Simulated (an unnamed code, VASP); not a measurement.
**Cross-check of C (Graphite) between VASP and the unnamed code**

Aim: how closely do two programs agree when they are given the same cell, functional and k mesh? The cell is taken from a series of runs on this material, whose earlier steps may have relaxed, scaled, displaced or heated it; both programs get it as it stands.

Calculated with the unnamed code; plane waves, with VASP 6.6.1 beside it; PBE with D4.

### Step 1. Set-up

Symmetry: P6_3/mmc, No. 194, hexagonal system. The conventional cell has a = 2.456 Å, b = 2.456 Å, c = 6.696 Å, α = 90.00°, β = 90.00°, γ = 120.00°. Nearest to C lie 3 C at 1.42 Å. C has 3 C at 1.42 Å nearest.

Structure file:

```xyz
4
Lattice="2.4560 0.0000 0.0000 -1.2280 2.1270 0.0000 0.0000 0.0000 6.6960" Properties=species:S:1:pos:R:3 pbc="T T T"
C     0.0000    0.0000    5.0220
C     0.0000    0.0000    1.6740
C     0.0000    1.4180    5.0220
C     1.2280    0.7090    1.6740
```

### Step 2. VASP: relaxation of cell and atoms, PBE with D4

The relaxed volume is the usual yardstick between codes: in a stiff, nearly cubic crystal its relative difference is about their pressure difference at one cell divided by the bulk modulus.

Lines of VASP's logs that name or quote its potential files are left out.

Input file INCAR:

```
SYSTEM = C
PREC = Accurate
ENCUT = 600
EDIFF = 1E-07
NELM = 120
ISMEAR = 0
SIGMA = 0.1
LREAL = .FALSE.
ALGO = Normal
GGA = PE
IVDW = 13
NBANDS = 14
LORBIT = 11
LWAVE = .FALSE.
LCHARG = .FALSE.
ISIF = 3
IBRION = 2
NSW = 80
EDIFFG = -0.005
LASPH = .TRUE.
GGA_COMPAT = .FALSE.
NELMIN = 4
```

Input file POSCAR:

```
C
1.0
    2.4560000000      0.0000000000      0.0000000000
   -1.2280000000      2.1269580000      0.0000000000
    0.0000000000      0.0000000000      6.6960000000
C
4
Direct
    0.0000000000      0.0000000000      0.7500000000
    0.0000000000      0.0000000000      0.2500000000
    0.3333333333      0.6666666667      0.7500000000
    0.6666666667      0.3333333333      0.2500000000
```

Input file KPOINTS:

```
Automatic mesh
0
Gamma
18 18 6
0 0 0
```

Potentials, in the order of the species: C (PBE family, release 64).

The run is started by

```sh
$ mpirun -np 1 vasp_std
```

Numbers of over 12 decimals in the logs are rounded to 6 here.

The program printed:

```text
[banner, memory and clock lines left out]
running    1 mpi-ranks, on    1 nodes
 distrk:  each k-point on    1 cores,    1 groups
 distr:  one band on    1 cores,    1 groups

 POSCAR found type information on POSCAR C
 POSCAR found :  1 types and       4 ions
 LDA part: xc-table for (Slater+PW92), standard interpolation
 POSCAR, INCAR and KPOINTS ok, starting setup
 FFT: planning ... GRIDC
 FFT: planning ... GRID_SOFT
 FFT: planning ... GRID
 WAVECAR not read
 entering main loop
       N       E                     dE             d eps       ncg     rms          rms(c)
DAV:   1     0.449232010756E+02    0.44923E+02   -0.88242E+03  4152   0.118E+03
DAV:   2    -0.358027042971E+02   -0.80726E+02   -0.73292E+02  5692   0.218E+02
DAV:   3    -0.392513279304E+02   -0.34486E+01   -0.34215E+01  5464   0.430E+01
DAV:   4    -0.392868105119E+02   -0.35483E-01   -0.35462E-01  5062   0.517E+00
DAV:   5    -0.392874832735E+02   -0.67276E-03   -0.67240E-03  5524   0.683E-01    0.903E+00
DAV:   6    -0.374261242679E+02    0.18614E+01   -0.14996E+00  4810   0.811E+00    0.526E+00
DAV:   7    -0.368382506017E+02    0.58787E+00   -0.17481E+00  4834   0.893E+00    0.150E+00
DAV:   8    -0.368468965031E+02   -0.86459E-02   -0.70906E-02  4918   0.173E+00    0.302E-01
DAV:   9    -0.368459887324E+02    0.90777E-03   -0.20722E-03  5272   0.337E-01    0.890E-02
DAV:  10    -0.368461771123E+02   -0.18838E-03   -0.42093E-04  4840   0.149E-01    0.514E-02
DAV:  11    -0.368461829993E+02   -0.58870E-05   -0.22842E-05  5182   0.372E-02    0.321E-03
DAV:  12    -0.368461835514E+02   -0.55215E-06   -0.11620E-06  5368   0.817E-03    0.419E-03
DAV:  13    -0.368461834777E+02    0.73712E-07   -0.28423E-07  5038   0.436E-03
   1 F= -.37553763E+02 E0= -.37553362E+02  d E =-.375538E+02
[...]
2 F= -.37550193E+02 E0= -.37549792E+02  d E =0.357040E-02
[...]
3 F= -.37554654E+02 E0= -.37554253E+02  d E =-.891247E-03
[...]
4 F= -.37554779E+02 E0= -.37554378E+02  d E =-.125035E-03
[...]
5 F= -.37555092E+02 E0= -.37554691E+02  d E =-.437356E-03
 curvature:  -2.50 expect dE=-0.164E-03 dE for cont linesearch -0.160E-03
 ZBRENT: increasing intervall
 opt :   8.6183  next Energy=   -37.555406 (dE=-0.752E-03)
 bond charge predicted
       N       E                     dE             d eps       ncg     rms          rms(c)
DAV:   1    -0.368467072951E+02   -0.12116E-02   -0.23027E-01  4144   0.362E+00    0.336E-01
DAV:   2    -0.368418615013E+02    0.48458E-02   -0.70211E-03  4576   0.593E-01    0.187E-01
DAV:   3    -0.368397693566E+02    0.20921E-02   -0.56307E-03  4654   0.500E-01    0.485E-02
DAV:   4    -0.368397768038E+02   -0.74472E-05   -0.20541E-04  4918   0.973E-02    0.428E-02
DAV:   5    -0.368397653027E+02    0.11501E-04   -0.32880E-05  4608   0.476E-02    0.617E-03
DAV:   6    -0.368397668033E+02   -0.15006E-05   -0.26968E-06  5224   0.133E-02    0.956E-03
DAV:   7    -0.368397677247E+02   -0.92146E-06   -0.89679E-07  4804   0.667E-03    0.781E-04
DAV:   8    -0.368397676709E+02    0.53807E-07   -0.83230E-08  2942   0.224E-03
   6 F= -.37555408E+02 E0= -.37555008E+02  d E =-.753685E-03
 curvature:  -4.93 expect dE=-0.115E-04 dE for cont linesearch -0.111E-04
 trial: gam=-0.10969 g(F)=  0.872E-43 g(S)=  0.234E-05 ort = 0.185E-04 (trialstep = 0.241E+01)
 search vector abs. value=  0.118E-06
 reached required accuracy - stopping structural energy minimisation
```

Parts of OUTCAR (step 2):

```text
ion  position               nearest neighbor table
   1  0.000  0.000  0.750-   3 1.42   3 1.42   3 1.42
   2  0.000  0.000  0.250-   4 1.42   4 1.42   4 1.42
   3  0.333  0.667  0.750-   1 1.42   1 1.42   1 1.42
   4  0.667  0.333  0.250-   2 1.42   2 1.42   2 1.42

  LATTYP: Found a hexagonal cell.
 ALAT       =     2.4560000000
 C/A-ratio  =     2.7263843648

 Subroutine GETGRP returns: Found 24 space group operations
 (whereof 12 operations were pure point group operations)

The static configuration has the point symmetry D_3d.
 The point group associated with its full space group is D_6h.

 Found    148 irreducible k-points:

   k-points           NKPTS =    148   k-points in BZ     NKDIM =    148   number of bands    NBANDS=     14

   dimension x,y,z NGX =    20 NGY =   20 NGZ =   54
   dimension x,y,z NGXF=    40 NGYF=   40 NGZF=  108

   ENCUT  =  600.0 eV  44.10 Ry    6.64 a.u.   4.91  4.91 13.37*2*pi/ulx,y,z

   NELECT =      16.0000    total number of electrons

 k-points in reciprocal lattice and weights: Automatic mesh
   0.00000000  0.00000000  0.00000000       0.001
   0.05555556  0.00000000  0.00000000       0.003
   0.11111111  0.00000000  0.00000000       0.003
   0.16666667 -0.00000000  0.00000000       0.003
   0.22222222  0.00000000  0.00000000       0.003
   0.27777778  0.00000000  0.00000000       0.003
   0.33333333  0.00000000  0.00000000       0.003
   0.38888889  0.00000000  0.00000000       0.003
   0.44444444  0.00000000  0.00000000       0.003
[...]
0.33333333  0.27777778  0.50000000       0.006
   0.33333333  0.33333333  0.50000000       0.001

 average (electrostatic) potential at core
       1 -50.5729       2 -50.5729       3 -50.5364       4 -50.5364

 E-fermi :   4.8312

 k-point     1 :       0.0000    0.0000    0.0000
  band No.  band energies     occupation
    ...
      4      -1.6659      2.00000
      5       1.8246      2.00000
      6       1.8246      2.00000
      7       1.8457      2.00000
      8       1.8457      2.00000
      9       9.2270      0.00000
     10      13.1984      0.00000
     11      13.1984      0.00000
     12      13.2568      0.00000
     13      13.2568      0.00000
    ...

 k-point     2 :       0.0556    0.0000    0.0000
  band No.  band energies     occupation
    ...
      4      -1.5820      2.00000
      5       1.5217      2.00000
      6       1.5515      2.00000
      7       1.6641      2.00000
      8       1.6913      2.00000
      9       9.3155      0.00000
     10      13.2309      0.00000
     11      13.3042      0.00000
     12      13.5160      0.00000
     13      13.5743      0.00000
    ...

 k-point     3 :       0.1111    0.0000    0.0000
  band No.  band energies     occupation
    ...
      4      -1.3316      2.00000
      5       0.6916      2.00000
      6       0.7405      2.00000
      7       1.2405      2.00000
      8       1.2781      2.00000
      9       9.5816      0.00000
     10      13.2499      0.00000
     11      13.3731      0.00000
     12      14.4108      0.00000
     13      14.4683      0.00000
    ...

  DFT-D4 for vdW energy calculation

  Edisp (eV):   -0.71564

  Total      -0.00215    -0.00215    -0.01360     0.00000     0.00000     0.00000
  in kB      -0.09920    -0.09920    -0.62849     0.00000     0.00000     0.00000
  external pressure =       -0.28 kB  Pullay stress =        0.00 kB

  energy-cutoff  :      600.00
  volume of cell :       34.67
      direct lattice vectors                 reciprocal lattice vectors
     2.460148126 -0.000000000  0.000000000     0.406479589  0.234681144 -0.000000000
    -1.230074063  2.130550380  0.000000000     0.000000000  0.469362287 -0.000000000
    -0.000000000  0.000000000  6.614853480     0.000000000  0.000000000  0.151174928

 POSITION                                       TOTAL-FORCE (eV/Angst)
 -----------------------------------------------------------------------------------
     -1.23007      2.13055      4.96114        -0.000000     -0.000000      0.000000
      2.46015     -0.00000      1.65371        -0.000000      0.000000      0.000000
     -0.00000      1.42037      4.96114         0.000000      0.000000     -0.000000
      1.23007      0.71018      1.65371        -0.000000     -0.000000      0.000000
 -----------------------------------------------------------------------------------
    total drift:                                0.000000     -0.000000     -0.000000

  FREE ENERGIE OF THE ION-ELECTRON SYSTEM (eV)
  ---------------------------------------------------
  free  energy   TOTEN  =       -37.5554079650 eV

  energy  without entropy=      -37.5546085974  energy(sigma->0) =      -37.55500828

 reached required accuracy - stopping structural energy minimisation

 total charge
# of ion       s       p       d       tot
------------------------------------------
    1        0.864   1.793   0.000   2.657
    2        0.864   1.793   0.000   2.657
    3        0.863   1.797   0.000   2.660
    4        0.863   1.797   0.000   2.660
--------------------------------------------------
tot          3.453   7.180   0.000  10.633

[... 3 further parts left out ...]
```

CONTCAR:

```
C
   1.00000000000000
     2.4601481257047824   -0.0000000000000000    0.0000000000000000
    -1.2300740628523912    2.1305503802579491    0.0000000000000000
    -0.0000000000000000    0.0000000000000000    6.6148534803064978
  C
     4
Direct
     0.0000000000000000    1.0000000000000000    0.7500000000000000
     1.0000000000000000    0.0000000000000000    0.2500000000000000
     0.3333333332999970    0.6666666667000030    0.7500000000000000
     0.6666666667000030    0.3333333332999970    0.2500000000000000
```

Dispersion corrections of this kind ignore metallic screening and tend to overbind metals.

### Step 3. The unnamed code: relaxation of cell and atoms, PBE with D4

The unnamed code runs on its default PAW (the set named soft_2) files.

The same cell, functional, mesh and smearing now go to the unnamed code, which takes its cutoff from its data sets.

Input file input.yaml:

```yaml
crystal:
  lattice:
    - [2.456, 0.0, 0.0]
    - [-1.228, 2.1269583917, 0.0]
    - [0.0, 0.0, 6.696]
  atoms:
    - { symbol: C, position: [0.0, 0.0, 0.75] }
    - { symbol: C, position: [0.0, 0.0, 0.25] }
    - { symbol: C, position: [0.3333333333, 0.6666666667, 0.75] }
    - { symbol: C, position: [0.6666666667, 0.3333333333, 0.25] }
kpoints:
  mp_grid: { grid: [18, 18, 6] }
hamiltonian:
  xc: pbe
  dispersion: d4
scf:
  occupations: { method: gaussian, width: 0.1 }
output:
  forces: true
  stress: true
  eigenvalues: true
relax:
  adjacent_minimum: "off"
  f_tol: 0.005
  max_steps: 60
  cell: { stress_tol: 0.03 }
```

The run is started by

```sh
$ dft run input.yaml --threads 4 --pin off --max-ram 8192MiB --backend cpu --events-out ev --progress --plain --runs-dir out
```

The program printed:

```text
Engine: dft, x86_64-unknown-linux-gnu
Pseudopotentials: kind: paw
Pseudopotential: C, paw, valence charge 4, recommended cutoff 420 eV (normal), C.paw
Functional definition: PBE
  parameter kappa = 0.804
  parameter beta = 0.066725
  exchange = pbe_x(kappa = kappa, mu = beta*pi^2/3)
  correlation = pbe_c(beta = beta)
Crystal: 4 atoms, lattice volume = 34.979 Å³
Basis set: ecut = 420 eV, 653 PW (Γ), exchange–correlation on 36×36×90 points (8 copies of the dense FFT grid, shifted against one another)
Bands: 12, of which v1, the nominal top of the filled ones, is band 8 counted from 1 (7 counted from 0)
Symmetry: 24 space group operations
Space group: P63/mmc (ITA 194), of the structure as read, at distance tolerance 3.3e-5 Å
k-points: 148 of 1944
Non-local potential: C, projectors of the file, l = 0: 2, l = 1: 2, l = 2: 1
PAW form: soft (Blöchl's): semilocal exchange-correlation on the pseudo side does not see the compensation charge
PAW one-centre angular grid: C, 110 points (default); XC on 64 Gauss nodes
Initial density: superposition of atomic densities (neutral atoms: chi_scale 0, normalization atom), corrected by the library's trained network
Initial wavefunctions: pseudopotential atomic-orbital guess
Functional: x = pbe(κ = 0.804, μ = 0.219515), c = pbe(β = 0.066725)
SCF iter   1: F=—  HF=-1004.415138 eV  |F-HF|=—  |Δ(HF+E_count)|=         —  Δρ=2.51e-3  dr2=1.76e-3  ethr=1.77e-3  ⟨swp⟩=5.5  Hψ=9647  notcnv=0
preconditioner: auto → none  [metal: Δε(μ)=0.014 eV  Ē_g=15.827 eV  σ=0.100 eV  W_gap=0.08  n_scr=4 (ndim 8)  ℏωp=25.1 eV  f_vac=0.001  D(μ)=0.16/eV (n_scr^D=0)  sad-step TF]
SCF iter   2: F=—  HF=-1004.415786 eV  |F-HF|=—  |Δ(HF+E_count)|=   6.48e-4  Δρ=1.51e-3  dr2=7.71e-4  ethr=1.10e-5  ⟨swp⟩=2.2  Hψ=3713  notcnv=0
SCF iter   3: F=—  HF=-1004.415839 eV  |F-HF|=—  |Δ(HF+E_count)|=   5.37e-5  Δρ=2.69e-4  dr2=8.99e-6  ethr=4.82e-6  ⟨swp⟩=2.0  Hψ=2879  notcnv=0
SCF iter   4: F=—  HF=-1004.415851 eV  |F-HF|=—  |Δ(HF+E_count)|=   1.18e-5  Δρ=4.55e-5  dr2=5.06e-7  ethr=5.62e-8  ⟨swp⟩=2.1  Hψ=2761  notcnv=0
iter 5 did not close the SCF: its close was put off for the readings that it lacked (scf_convergence_deferred on its scf_iter line)
SCF iter   5: F=-1004.415852 eV  HF=-1004.415852 eV  |F-HF|=1.91e-8  |Δ(HF+E_count)|=   2.76e-7  Δρ=1.26e-5  dr2=3.41e-8  ethr=3.17e-9  ⟨swp⟩=2.2  Hψ=2940  notcnv=0
SCF iter   6: F=-1004.415852 eV  HF=-1004.415852 eV  |F-HF|=3.27e-10  |Δ(HF+E_count)|=   6.50e-9  Δρ=1.74e-6  dr2=3.38e-10  ethr=2.13e-10  ⟨swp⟩=2.5  Hψ=6956  notcnv=0
SCF 1 converged in 6 iterations: F = -1004.415852 eV  dr2 = 3.38e-10
  greatest PAW one-centre occupation: 0.675 electrons in one spin orbital (limit 2), on the C atom at site 1 (counted from 0), in its partial waves of l = 0
relax step   1: F+E_penalty+E_count = -1004.41585159 eV  Δ(F+E_penalty+E_count) = +0.000e0 eV  max|allowed force component| = 2.498e-16 eV/Å  Δτ_max = 0.0000 Å  P = +1.276 GPa  Ω = 34.979 Å³  (6 SCF iters, dr2 threshold 1.00e-7 eV, accepted)
[...]
relax step   4: F+E_penalty+E_count = -1004.41667470 eV  Δ(F+E_penalty+E_count) = +2.772e-4 eV  max|allowed force component| = 2.776e-16 eV/Å  Δτ_max = 0.0000 Å  P = -0.003 GPa  Ω = 34.924 Å³  stress off target by 3.97e-2 GPa  SCF on the basis re-selected at this cell (its energy is not comparable with the rows above)  (8 SCF iters)
[...]
relax step   5: F+E_penalty+E_count = -1004.41678673 eV  Δ(F+E_penalty+E_count) = -1.120e-4 eV  max|allowed force component| = 8.032e-16 eV/Å  Δτ_max = 0.0000 Å  P = -0.003 GPa  Ω = 34.896 Å³  energy of the carried Pulay correction = +1.082e-4 eV  (6 SCF iters, dr2 threshold 3.94e-9 eV, accepted)
[...]
relax step   6: F+E_penalty+E_count = -1004.41668020 eV  Δ(F+E_penalty+E_count) = +1.065e-4 eV  max|allowed force component| = 8.032e-16 eV/Å  Δτ_max = 0.0000 Å  P = -0.005 GPa  Ω = 34.896 Å³  stress off target by 8.99e-3 GPa  SCF on the basis re-selected at this cell (its energy is not comparable with the rows above)  (7 SCF iters)
basis re-selected at this cell: Δ(F+E_penalty+E_count) = +1.065e-4 eV, ΔP = -0.002 GPa vs the last step (what re-selecting the basis moved, of the pressure what is left beyond the Pulay correction that the steps carried, after the strain that the cell walked since its last selection, with what the two solves' SCF thresholds leave and, on support functions, any second-order correction that the steps lacked; it is no m [...]
SCF converged after 7 iterations
Free energy (F): -1004.416680 eV
Harris-Foulkes:  -1004.416680 eV  (|F-HF|=2.27e-13)
Internal energy: -1004.415879 eV  (E = F + TS)
E sigma→0 (E₀):  -1004.416279 eV
Entropy (-TS):   -0.000801 eV (-0.200 meV/atom)
Fermi energy:    7.106413 eV
--- Per-component energies (eV) ---
  E_band       = -32.560264
  E_kinetic    = 364.567987
  E_local      = -604.784496  (includes V_loc(G=0)·N_el)
  E_nonlocal   = 109.411453
  E_hartree    = 181.837085
  E_xc         = -192.295389
  E_vxc        = -238.119669  (∫ρ·V_xc dr)
  E_paw        = -397.454523  (= ΣΔE_a)
  E_vpaw       = -27.309740  (= ΣTr[D̂ρ^β])
  E_aug_tail   = 0.000031  (compensation charges beyond the density's cutoff)
  E_ewald      = -464.987599
  E_disp       = -0.710427  (pairwise vdW)
  E_smearing   = -0.000801  (= −TS)
  E_closure    = 0.000000  (closes the sum)
  Σ components = -1004.416680   (vs F -1004.416680, Δ=0.00e0)
--- Forces (eV/Å), atoms counted from 1 ---
  atom   1  C      0.00000000     0.00000000     0.00000000
  atom   2  C      0.00000000    -0.00000000    -0.00000000
  atom   3  C      0.00000000    -0.00000000    -0.00000000
  atom   4  C      0.00000000     0.00000000     0.00000000
  max |Σ_I F_I| component: 3.70e-16 eV/Å
--- Stress (GPa, compression-positive) ---
       -0.002307       0.000000       0.000000
        0.000000      -0.002307       0.000000
        0.000000       0.000000      -0.008993
  P = ⅓ Tr σ = -0.0045 GPa (-0.045 kbar)
--- Band table (eV; the first three rows and the last of 148) ---
  k-point 0: bands = [... 4 lower, 4.0963, 4.0963, 4.1156, 4.1156, 11.4411, 15.4954, 15.4954, 15.5505]
  k-point 1: bands = [... 4 lower, 4.0976, 4.0976, 4.1142, 4.1142, 11.7889, 15.4991, 15.4991, 15.5457]
  k-point 2: bands = [... 4 lower, 4.1013, 4.1013, 4.1107, 4.1107, 12.7497, 15.5090, 15.5090, 15.5350]
  k-point 147: bands = [... 4 lower, -3.4786, -3.4786, 7.1039, 7.1039, 7.1249, 7.1249, 17.2892, 17.2892]
--- Relaxed structure (4 steps of the walk, 4 accepted, 2 SCFs on fresh bases) ---
  F+E_penalty+E_count = -1004.41668020 eV   max|allowed force component| = 8.032e-16 eV/Å   (the final SCF, on the basis selected at the relaxed cell)
  cell:  # Å, volume = 34.8965 Å³
    - [2.459864, 0, 0.0]
    - [-1.229932, 2.130305, 0]
    - [0.0, 0, 6.659303]
  atoms:
    - { symbol: C, position: [0, 0, 0.750000] }
    - { symbol: C, position: [0, 0, 0.25] }
    - { symbol: C, position: [0.333333, 0.666667, 0.750000] }
    - { symbol: C, position: [0.666667, 0.333333, 0.25] }
```

The job ended after 8.5 s (4 threads of AMD EPYC 7R43 (Zen 3), shared host; peak memory 0.42 GiB).

The column dr2 measures how far the density is from self-consistency, as an energy; F and HF (Harris–Foulkes) agree once it is small.

### Step 4. Side by side

Known differences besides the potentials themselves: the cutoff is 420 eV in the unnamed code and 600 eV in VASP; the unnamed code adds a Pulay correction to the stress that steers its cell, VASP none. Total energies have different zeros and are not compared.

Both answers:

| quantity | unnamed code | VASP | difference |
| --- | --- | --- | --- |
| volume (Å³) | 34.90 | 34.67 | +0.65 % |
| edge a after relaxation, in the typed setting (Å) | 2.460 | 2.460 | -0.01 % |
| edge c after relaxation, in the typed setting (Å) | 6.659 | 6.615 | +0.67 % |

### Step 5. What came out

```
difference in edge c after relaxation, in the typed setting (relaxation of cell and atoms, PBE with D4) : 0.67 %
```

In words: The difference in edge c after relaxation, in the typed setting is 0.67 % (relaxation of cell and atoms, PBE with D4), within the 1.2 % picked in this series as the mark of a large difference, as far as the stopping tolerances let one tell. 1 further pair of this series is not shown here. How closely two codes agree says nothing of how well the functional describes the real material.

[Lines on the potential files, build, host, timing and source positions are cut from VASP's logs without a mark.]

[Logs are printed without paths, hosts, clocks, repeated set-up lines and the standing remarks that a program may print on its own settings, such as how far it seeks lower states.]

[Hosts, paths, dates, database ids (printed as entryN), source tags and the programs' standing remarks are cut or masked in the printed files.]

[VASP runs that did not converge can be left out without a line of their own.]
